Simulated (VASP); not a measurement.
SmNbS3:

```
Sm Nb S
1.0
     4.89005    0.00000    0.00000
     0.00000    4.89005    0.00000
     0.00000    0.00000    4.88848
Sm Nb S
1 1 3
Direct
  0.50000 0.50000 0.00638
  0.00000 0.00000 0.51426
  0.00000 0.50000 0.51351
  0.00000 0.00000 0.01404
  0.50000 0.00000 0.51351
```

The cell was generated, and may not be a known phase.

* Program: VASP 6.6.1
* Task: relaxation of cell and atoms
* Functional: PBE
* Potentials or basis: VASP PAW PBE potentials, release 64 (Sm_3, Nb_sv, S), 4f in core
* Cutoff: 500 eV
* k mesh: 4 × 4 × 4
* Occupations: gaussian, width 0.1 eV
* Spin: collinear spin
* Starting moments: [0.02, 0.33, 0.02, 0.05, 0.02] μB

At the start: pressure -5.7 GPa; volume 23.38 Å³/atom.

Q: How do energy, volume and symmetry change on relaxing?

A: Over 48 steps the energy falls by 168.0 meV/atom and the volume is 23.33 Å³/atom (-0.2 %); space group Pm-3m (No. 221, to 0.1 Å) before, P4mm (No. 99, to 0.1 Å); moment 0.00 μB per cell.

The path:
```tsv
step	energy change (eV)	largest force (eV/Å)	pressure (GPa)	volume (Å³)
1	0.0000	0.1187	-5.72	116.90
3	-0.1518	0.1190	-0.03	108.98
5	-0.1529	0.1437	0.12	108.83
7	-0.1701	0.3528	0.20	108.80
9	-0.3412	0.8903	1.09	108.68
11	-0.5950	0.8340	4.95	108.48
13	-0.6017	0.7042	4.30	108.50
15	-0.6026	0.7165	4.35	108.53
17	-0.6043	0.7666	4.53	108.64
19	-0.6088	0.7550	4.40	108.79
21	-0.6278	0.7038	3.80	109.48
23	-0.6795	0.5231	1.58	112.24
25	-0.6951	0.3807	-0.33	114.97
27	-0.7055	0.3331	-0.28	115.05
29	-0.7387	0.3416	-0.02	115.44
31	-0.7740	0.2701	0.86	116.98
33	-0.7886	0.2371	-0.74	118.93
35	-0.8201	0.1075	0.46	116.73
37	-0.8213	0.1225	0.62	116.49
39	-0.8261	0.3286	0.72	116.20
41	-0.8303	0.2168	0.17	116.81
43	-0.8325	0.0922	-0.19	117.19
45	-0.8346	0.1445	0.08	116.77
47	-0.8396	0.0600	0.00	116.70
48	-0.8401	0.0256	0.11	116.67
```

Final structure:
```cif
data_structure
_symmetry_space_group_name_H-M 'P 1'
_symmetry_Int_Tables_number 1
_cell_length_a 4.8963
_cell_length_b 4.8963
_cell_length_c 4.8667
_cell_angle_alpha 90.000
_cell_angle_beta 90.000
_cell_angle_gamma 90.000
_cell_volume 116.67
loop_
_atom_site_label
_atom_site_type_symbol
_atom_site_fract_x
_atom_site_fract_y
_atom_site_fract_z
_atom_site_occupancy
Sm1 Sm 0.50000 0.50000 0.81600 1
Nb1 Nb 0.00000 0.00000 0.59327 1
S1 S 0.00000 0.50000 0.53966 1
S2 S 0.00000 0.00000 0.07310 1
S3 S 0.50000 0.00000 0.53966 1
```

Caveat: the magnetic or orbital state may not be the lowest; the highest band is partly filled, so the run has too few bands.

Run time: the PBE cell relaxation behind this (5 atoms in its input) needed 57 min (wall time) on one MPI rank of Intel Xeon Platinum 8375C (Ice Lake). The command was `mpirun -np 1 vasp_std > vasp.out`. The host was shared, so the time is rough.
